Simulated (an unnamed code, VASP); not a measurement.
# Cross-check of ScPt between VASP and the unnamed code, part 2 of 2

Aim: how closely do two programs agree when they are given the same cell, functional and k mesh? The cell is taken from a series of runs on this material, whose earlier steps may have relaxed, scaled, displaced or heated it; both programs get it as it stands.

VASP 6.6.1 and the unnamed code.

So far: The structure; VASP: zone-centre phonons, PBEsol.

### Step 3. The unnamed code: zone-centre phonons, PBEsol

Level of this step: the unnamed code beside VASP: Kohn-Sham DFT, plane waves, PBEsol (unnamed code).

The unnamed code runs on its PAW soft_1 files.

The same cell, functional, mesh and smearing now go to the unnamed code, which takes its cutoff from its data sets.

File input.yaml:

```yaml
crystal:
  lattice:
    - [3.2589427399, 0.0, 0.0]
    - [0.0, 3.2589427399, 0.0]
    - [0.0, 0.0, 3.2589427399]
  atoms:
    - { symbol: Sc, position: [0.5, 0.5, 0.5] }
    - { symbol: Pt, position: [0.0, 0.0, 0.0] }
kpoints:
  mp_grid: { grid: [16, 16, 16] }
hamiltonian:
  xc: pbesol
  pseudopotentials: { kind: paw, paw: { folder: soft_1 }, xc_functional: pbe }
scf:
  occupations: { method: methfessel_paxton, width: 0.2 }
output:
  eigenvalues: true
phonons:
  method: dfpt
  qmesh: [4, 4, 4]
  temperatures: { t_max: 1000, t_step: 50 }
  qpath:
    path:
      - [[0.0, 0.0, 0.0], [0.0, 0.5, 0.0], [0.5, 0.5, 0.0], [0.0, 0.0, 0.0], [0.5, 0.5, 0.5], [0.0, 0.5, 0.0]]
      - [[0.5, 0.5, 0.5], [0.5, 0.5, 0.0]]
    npoints: 10
```

On the command line:

```sh
dft run input.yaml --threads 4 --pin off --max-ram 10240MiB --backend cpu --events-out ev --progress --plain --runs-dir out
```

Numbers of over 12 decimals in the logs are rounded to 6 here.

Log:

```text
Engine: dft, aarch64-unknown-linux-gnu
Pseudopotentials: kind: paw
Pseudopotential: Sc, paw, valence charge 11, recommended cutoff 420 eV (normal), soft_1/Sc.paw
Pseudopotential: Pt, paw, valence charge 18, recommended cutoff 420 eV (normal), soft_1/Pt.paw
Functional definition: PBEsol
  exchange = pbesol_x
  correlation = pbesol_c
Crystal: 2 atoms, lattice volume = 34.612 Å³
Basis set: ecut = 420 eV, 691 PW (Γ), exchange–correlation on 48×48×48 points (8 copies of the dense FFT grid, shifted against one another)
Bands: 19, of which v1, the nominal top of the filled ones, is band 15 counted from 1 (14 counted from 0)
Symmetry: 48 space group operations
k-points: 165 of 4096
Non-local potential: Sc, projectors of the file, l = 0: 3, l = 1: 2, l = 2: 3, l = 3: 1
Non-local potential: Pt, projectors of the file, l = 0: 3, l = 1: 2, l = 2: 2, l = 3: 1
PAW form: soft (Blöchl's): semilocal exchange-correlation on the pseudo side does not see the compensation charge
PAW frozen core: Sc, regenerated for the run's functional, and the local potential with it (the file was generated under x = pbe(κ = 0.804, μ = 0.219515), c = pbe(β = 0.066725))
PAW frozen core: Pt, regenerated for the run's functional, and the local potential with it (the file was generated under x = pbe(κ = 0.804, μ = 0.219515), c = pbe(β = 0.066725))
PAW one-centre angular grid: Sc, 590 points (default); XC on 64 Gauss nodes
PAW one-centre angular grid: Pt, 590 points (default); XC on 64 Gauss nodes
Initial density: superposition of atomic densities (chi_scale 0.1, normalization cell, long waves kept (reshape's long-wave potential 0.00 eV rms))
Initial wavefunctions: pseudopotential atomic-orbital guess
Functional: x = pbesol(κ = 0.804, μ = 0.123457), c = pbesol(β = 0.046)
SCF iter   1: F=—  HF=-14504.351201 eV  |F-HF|=—  |Δ(HF+E_count)|=         —  Δρ=2.98e-1  dr2=5.62e1  ethr=3.10e-3  ⟨swp⟩=4.6  Hψ=25334  notcnv=0
automatic band count: the SCF goes on with 23 bands, as 19 were too few: they end inside the smearing window of the response
preconditioner: auto → none  [metal: Δε(μ)=0.008 eV  Ē_g=7.730 eV  σ=0.200 eV  W_gap=0.03  n_scr=6 (ndim 8)  ℏωp=22.8 eV  f_vac=0.000  D(μ)=3.08/eV (n_scr^D=32)  sad-step TF]
SCF iter   2: F=—  HF=-14501.844841 eV  |F-HF|=—  |Δ(HF+E_count)|=    2.51e0  S|Δr|=    0.00e0  Δρ=2.11e-1  dr2=2.92e1  ethr=3.10e-3  ⟨swp⟩=2.4  Hψ=7347  notcnv=0  defer=252
SCF iter   3: F=—  HF=-14499.464256 eV  |F-HF|=—  |Δ(HF+E_count)|=    2.38e0  S|Δr|=    0.00e0  Δρ=5.38e-2  dr2=2.02e0  ethr=3.10e-3  ⟨swp⟩=2.2  Hψ=5829  notcnv=0  defer=252
SCF iter   4: F=—  HF=-14499.198463 eV  |F-HF|=—  |Δ(HF+E_count)|=   2.66e-1  S|Δr|=    0.00e0  Δρ=1.60e-2  dr2=1.39e-1  ethr=3.10e-3  ⟨swp⟩=2.0  Hψ=6062  notcnv=0  defer=317
SCF iter   5: F=—  HF=-14499.179207 eV  |F-HF|=—  |Δ(HF+E_count)|=   1.93e-2  S|Δr|=    0.00e0  Δρ=4.82e-3  dr2=1.63e-2  ethr=4.79e-4  ⟨swp⟩=1.0  Hψ=3528  notcnv=0  defer=317
SCF iter   6: F=—  HF=-14499.176385 eV  |F-HF|=—  |Δ(HF+E_count)|=   2.82e-3  S|Δr|=    0.00e0  Δρ=6.82e-4  dr2=2.19e-4  ethr=5.63e-5  ⟨swp⟩=1.3  Hψ=3568  notcnv=0  defer=317
SCF iter   7: F=—  HF=-14499.176359 eV  |F-HF|=—  |Δ(HF+E_count)|=   2.61e-5  S|Δr|=    0.00e0  Δρ=1.04e-4  dr2=6.48e-6  ethr=7.55e-7  ⟨swp⟩=2.1  Hψ=4559  notcnv=0  defer=317
SCF iter   8: F=—  HF=-14499.176351 eV  |F-HF|=—  |Δ(HF+E_count)|=   7.83e-6  S|Δr|=    0.00e0  Δρ=4.13e-5  dr2=9.78e-7  ethr=2.23e-8  ⟨swp⟩=2.2  Hψ=5116  notcnv=0  defer=317
SCF iter   9: F=—  HF=-14499.176354 eV  |F-HF|=—  |Δ(HF+E_count)|=   2.25e-6  S|Δr|=    0.00e0  Δρ=1.10e-5  dr2=7.45e-8  ethr=3.37e-9  ⟨swp⟩=1.3  Hψ=3679  notcnv=0  defer=317
SCF iter  10: F=—  HF=-14499.176354 eV  |F-HF|=—  |Δ(HF+E_count)|=   1.85e-8  S|Δr|=    0.00e0  Δρ=1.24e-6  dr2=8.80e-10  ethr=2.57e-10  ⟨swp⟩=1.5  Hψ=3881  notcnv=0  defer=317
SCF iter  11: F=-14499.176354 eV  HF=-14499.176354 eV  |F-HF|=3.64e-12  |Δ(HF+E_count)|=  2.04e-10  S|Δr|=    0.00e0  Δρ=1.08e-7  dr2=4.67e-12  ethr=1.00e-12  ⟨swp⟩=8.6  Hψ=18981  notcnv=0
SCF 1 converged in 11 iterations: F = -14499.176354 eV  dr2 = 4.67e-12
  greatest PAW one-centre occupation: 1.000 electrons in one spin orbital (limit 2), on the Pt atom at site 1 (counted from 0), in its partial waves of l = 0
phonons: the bands overlap, so this run is a metal and interpolates without the dipole-dipole term. If the crystal is really an insulator or semiconductor, its LO-TO splitting is missing
NSCF: frozen V_eff on 165 k-points
WARN: eigensolver did not converge in 16 slots of this pass, the one above among them; of largest residual over every band (k=53): 1 band(s) unlocked (lowest unlocked band 22, counted from 0; max residual 1.70e-3 eV among the unlocked bands, 1.70e-3 eV over every band); of lowest unlocked band (k=10): band 22
NSCF: frozen V_eff on 405 k-points
DFPT response loops at q = (0, 0, 0) (fractional): preconditioner auto → Kerker (q_TF=auto, 2.649 Å⁻¹) (partly filled bands, converged f_vac=0.000); β = 1.00, the filter's whole step (`scf.mixing.beta` (0.50) is not read by the response loops under this deck's `scf.mixing.preconditioner`; to damp them name `kerker` or `kerker_dos`, under which they read `scf.mixing.beta`, and type it under 1.00, their step now; both keys bind the ground state too); Broyden in place of MSR1
NSCF: frozen V_eff on 2592 k-points
DFPT response loops at q = (0, 0, 0.25) (fractional): mixed as the last ones told, above
NSCF: frozen V_eff on 1458 k-points
DFPT response loops at q = (0, 0, -0.5) (fractional): mixed as the last ones told, above
NSCF: frozen V_eff on 4608 k-points
DFPT response loops at q = (0, 0.25, 0.25) (fractional): mixed as the last ones told, above
NSCF: frozen V_eff on 2592 k-points
DFPT response loops at q = (0, 0.25, -0.5) (fractional): mixed as the last ones told, above
NSCF: frozen V_eff on 1458 k-points
DFPT response loops at q = (0, -0.5, -0.5) (fractional): mixed as the last ones told, above
NSCF: frozen V_eff on 4352 k-points
DFPT response loops at q = (0.25, 0.25, 0.25) (fractional): mixed as the last ones told, above
NSCF: frozen V_eff on 4608 k-points
DFPT response loops at q = (0.25, 0.25, -0.5) (fractional): mixed as the last ones told, above
NSCF: frozen V_eff on 2592 k-points
DFPT response loops at q = (0.25, -0.5, -0.5) (fractional): mixed as the last ones told, above
NSCF: frozen V_eff on 810 k-points
DFPT response loops at q = (-0.5, -0.5, -0.5) (fractional): mixed as the last ones told, above
SCF converged after 11 iterations
Stability not checked: this state was not tested for a lower state beside it, because cold or Methfessel-Paxton smearing, or corrected tetrahedra, fill the levels in a way that the test cannot read (fill_not_monotonic; see scf.lower_state_search)
Free energy (F): -14499.176354 eV
Harris-Foulkes:  -14499.176354 eV  (|F-HF|=3.64e-12)
Internal energy: -14499.177540 eV  (E = F + TS)
E sigma→0 (E₀):  -14499.176650 eV
Entropy (-TS):   0.001187 eV (0.593 meV/atom)
Fermi energy:    17.178444 eV
--- Per-component energies (eV) ---
  E_band       = -332.824274
  E_kinetic    = 806.141507
  E_local      = -2450.262762  (includes V_loc(G=0)·N_el)
  E_nonlocal   = 349.494734
  E_hartree    = 916.787154
  E_xc         = -317.701505
  E_vxc        = -378.081187  (∫ρ·V_xc dr)
  E_paw        = -10313.074791  (= ΣΔE_a)
  E_vpaw       = -493.691988  (= ΣTr[D̂ρ^β])
  E_aug_tail   = 0.001125  (compensation charges beyond the density's cutoff)
  E_ewald      = -3490.979059
  E_core_change = 0.416056  (= ΣΔE_core)
  E_smearing   = 0.001187  (= −TS)
  E_closure    = 0.000000  (closes the sum)
  Σ components = -14499.176354   (vs F -14499.176354, Δ=0.00e0)
--- Band table (eV; the first three rows and the last of 165) ---
  k-point 0: bands = [... 11 lower, 14.3006, 14.3006, 14.3006, 18.6541, 18.6541, 20.7065, 20.7065, 20.7065, ... 4 higher]
  k-point 1: bands = [... 11 lower, 14.2841, 14.2841, 14.3145, 18.5976, 18.6686, 20.5419, 20.5419, 20.6781, ... 4 higher]
  k-point 2: bands = [... 11 lower, 14.2377, 14.2377, 14.3549, 18.4354, 18.6958, 20.1507, 20.1507, 20.5970, ... 4 higher]
  k-point 164: bands = [... 11 lower, 15.6231, 15.6231, 15.7338, 15.7338, 15.7338, 20.2526, 20.9394, 20.9394, ... 4 higher]
--- Phonons (Γ-DFPT): 2 representative perturbations + reference (Σ response iterations 6) ---
  ASR residual: 5.839e-5 → 0.000e0 eV/Å²; symmetrization residual: 3.615e-6 eV/Å²
  ASR residual per site (eV/Å²): 5.84e-5 1.58e-6
  Γ frequencies (cm⁻¹): 0.00 0.00 0.00 168.48 168.48 168.48
--- Phonons (arbitrary-q DFPT): 10 irreducible q on the 4×4×4 mesh ---
  q = [0.0000, 0.0000, 0.0000] (star 1, of the zone-centre solve; hermiticity 1.90e-6, symmetrization 1.47e-12): -0.00 0.00 0.00 168.48 168.48 168.48
  q = [0.0000, 0.0000, 0.2500] (star 6, 4 solved perturbations in 4032 linear systems a pass and spin channel, the states on 1296 of 4096 k-point pairs; hermiticity 3.47e-7, symmetrization 2.97e-13): 53.12 53.12 67.20 162.85 162.85 245.97
  q = [0.0000, 0.0000, -0.5000] (star 3, 4 solved perturbations in 2268 linear systems a pass and spin channel, the states on 729 of 4096 k-point pairs; hermiticity 2.28e-14, symmetrization 7.58e-13): 66.46 66.46 97.70 155.89 155.89 318.82
  q = [0.0000, 0.2500, 0.2500] (star 12, 4 solved perturbations in 7056 linear systems a pass and spin channel, the states on 2304 of 4096 k-point pairs; hermiticity 6.53e-7, symmetrization 2.03e-13): 20.85 62.55 78.17 159.74 204.83 237.43
  q = [0.0000, 0.2500, -0.5000] (star 12, 6 solved perturbations on 1296 of 4096 k-point pairs; hermiticity 7.92e-7, symmetrization 5.39e-14): 40.45 55.47 68.86 157.67 203.70 271.32
  q = [0.0000, -0.5000, -0.5000] (star 3, 4 solved perturbations in 2268 linear systems a pass and spin channel, the states on 729 of 4096 k-point pairs; hermiticity 2.03e-6, symmetrization 1.73e-13): 34.60 34.60 34.60 160.07 240.72 240.72
  q = [0.2500, 0.2500, 0.2500] (star 8, 2 solved perturbations on 2176 of 4096 k-point pairs; hermiticity 6.00e-7, symmetrization 3.37e-13): 47.65 47.65 68.91 208.77 208.77 225.94
  q = [0.2500, 0.2500, -0.5000] (star 12, 4 solved perturbations in 7056 linear systems a pass and spin channel, the states on 2304 of 4096 k-point pairs; hermiticity 1.08e-6, symmetrization 3.14e-13): 36.72 47.89 64.65 202.95 211.05 257.82
  q = [0.2500, -0.5000, -0.5000] (star 6, 4 solved perturbations in 4032 linear systems a pass and spin channel, the states on 1296 of 4096 k-point pairs; hermiticity 1.70e-6, symmetrization 2.37e-13): 28.48 51.19 51.19 211.62 248.58 248.58
  q = [-0.5000, -0.5000, -0.5000] (star 1, 2 solved perturbations on 405 of 4096 k-point pairs; hermiticity 6.47e-14, symmetrization 3.70e-12): 47.98 47.98 47.98 256.25 256.25 256.25
  sum rule: each row above includes the acoustic sum rule's correction from the zone centre's row sums; it moved no ω² by more than (0.59 cm⁻¹)²
  mesh force constants: q→R imaginary residual 2.01e-18; ASR residual 5.839e-5 → 0.000e0 eV/Å²; symmetrization residual 2.665e-15 eV/Å²
  interpolated dispersion: 62 rows × 6 modes
  density of states and harmonic sums: on the 20×20×20 q-mesh, interpolated from the force constants of a 4×4×4 supercell (no non-analytic term)
  largest difference from the sums on the solved wave vectors: F 8.34e-3 eV, S 1.21e-5 and C_V 3.75e-6 eV/K
  zero-point energy: 0.049316 eV/cell   skipped modes (ω ≤ 0): 5, of them read as no rigid motion or as one in doubt: 2 (3.000e-3 modes/cell left out, lowest -4.05 cm⁻¹)   left out of the sums: 5.62e-4 of the cell's modes: C_V's classical limit lies that fraction below 3 k_B per atom; for a crystal, a wire or a layer, F and S can be off by more, and a phonons.interpolated_qmesh denser along its periods is the remedy for the sampling
```

Run time: 10 min. Hardware: 4 threads of Arm Neoverse V1, shared host; peak memory 3.9 GiB.

### Step 4. Differences

Known differences besides the potentials themselves: VASP's run holds the zone centre alone; the data sets hold 29 valence electrons in the unnamed code (on its PAW soft_1 files) and 21 in VASP; the cutoff is 420 eV in the unnamed code and 500 eV in VASP; the unnamed code makes its cores anew for this functional, VASP keeps those of its PBE data sets. Total energies have different zeros and are not compared.

Compared:

| quantity | unnamed code | VASP | difference |
| --- | --- | --- | --- |
| optical mode 1 to 3 (cm⁻¹) | 168.5 | 169.8 | -0.78 % |

Modes are paired by rising frequency, not by their patterns, so a pair may set unlike modes beside each other; they are those without the splitting of longitudinal modes.

### Step 5. Results

| Quantity | Value |
| --- | --- |
| r.m.s. difference of the optical zone-centre modes, each program's sorted by frequency (zone-centre phonons, PBEsol) | 1.3 cm⁻¹ |
| difference in optical mode 1 to 3 (zone-centre phonons, PBEsol) | -0.8 % |

The r.m.s. difference of the optical zone-centre modes, each program's sorted by frequency is 1.3 cm⁻¹ (zone-centre phonons, PBEsol). The data sets hold unlike numbers of valence electrons (29 in the unnamed code and 21 in VASP), so part of the differences may come from the potentials. Among the rows given in per cent, the largest difference of the zone-centre phonons, PBEsol pair is in optical mode 1 to 3, -0.8 %. How closely two codes agree says nothing of how well the functional describes the real material.

[Lines on the potential files, build, host, timing and source positions are cut from VASP's logs without a mark.]

[Logs are printed without paths, hosts, clocks, repeated set-up lines and the standing remarks that a program may print on its own settings, such as how far it seeks lower states.]

[Hosts, paths, dates, database ids (printed as entryN), source tags and the programs' standing remarks are cut or masked in the printed files.]

[VASP runs that did not converge can be left out without a line of their own.]
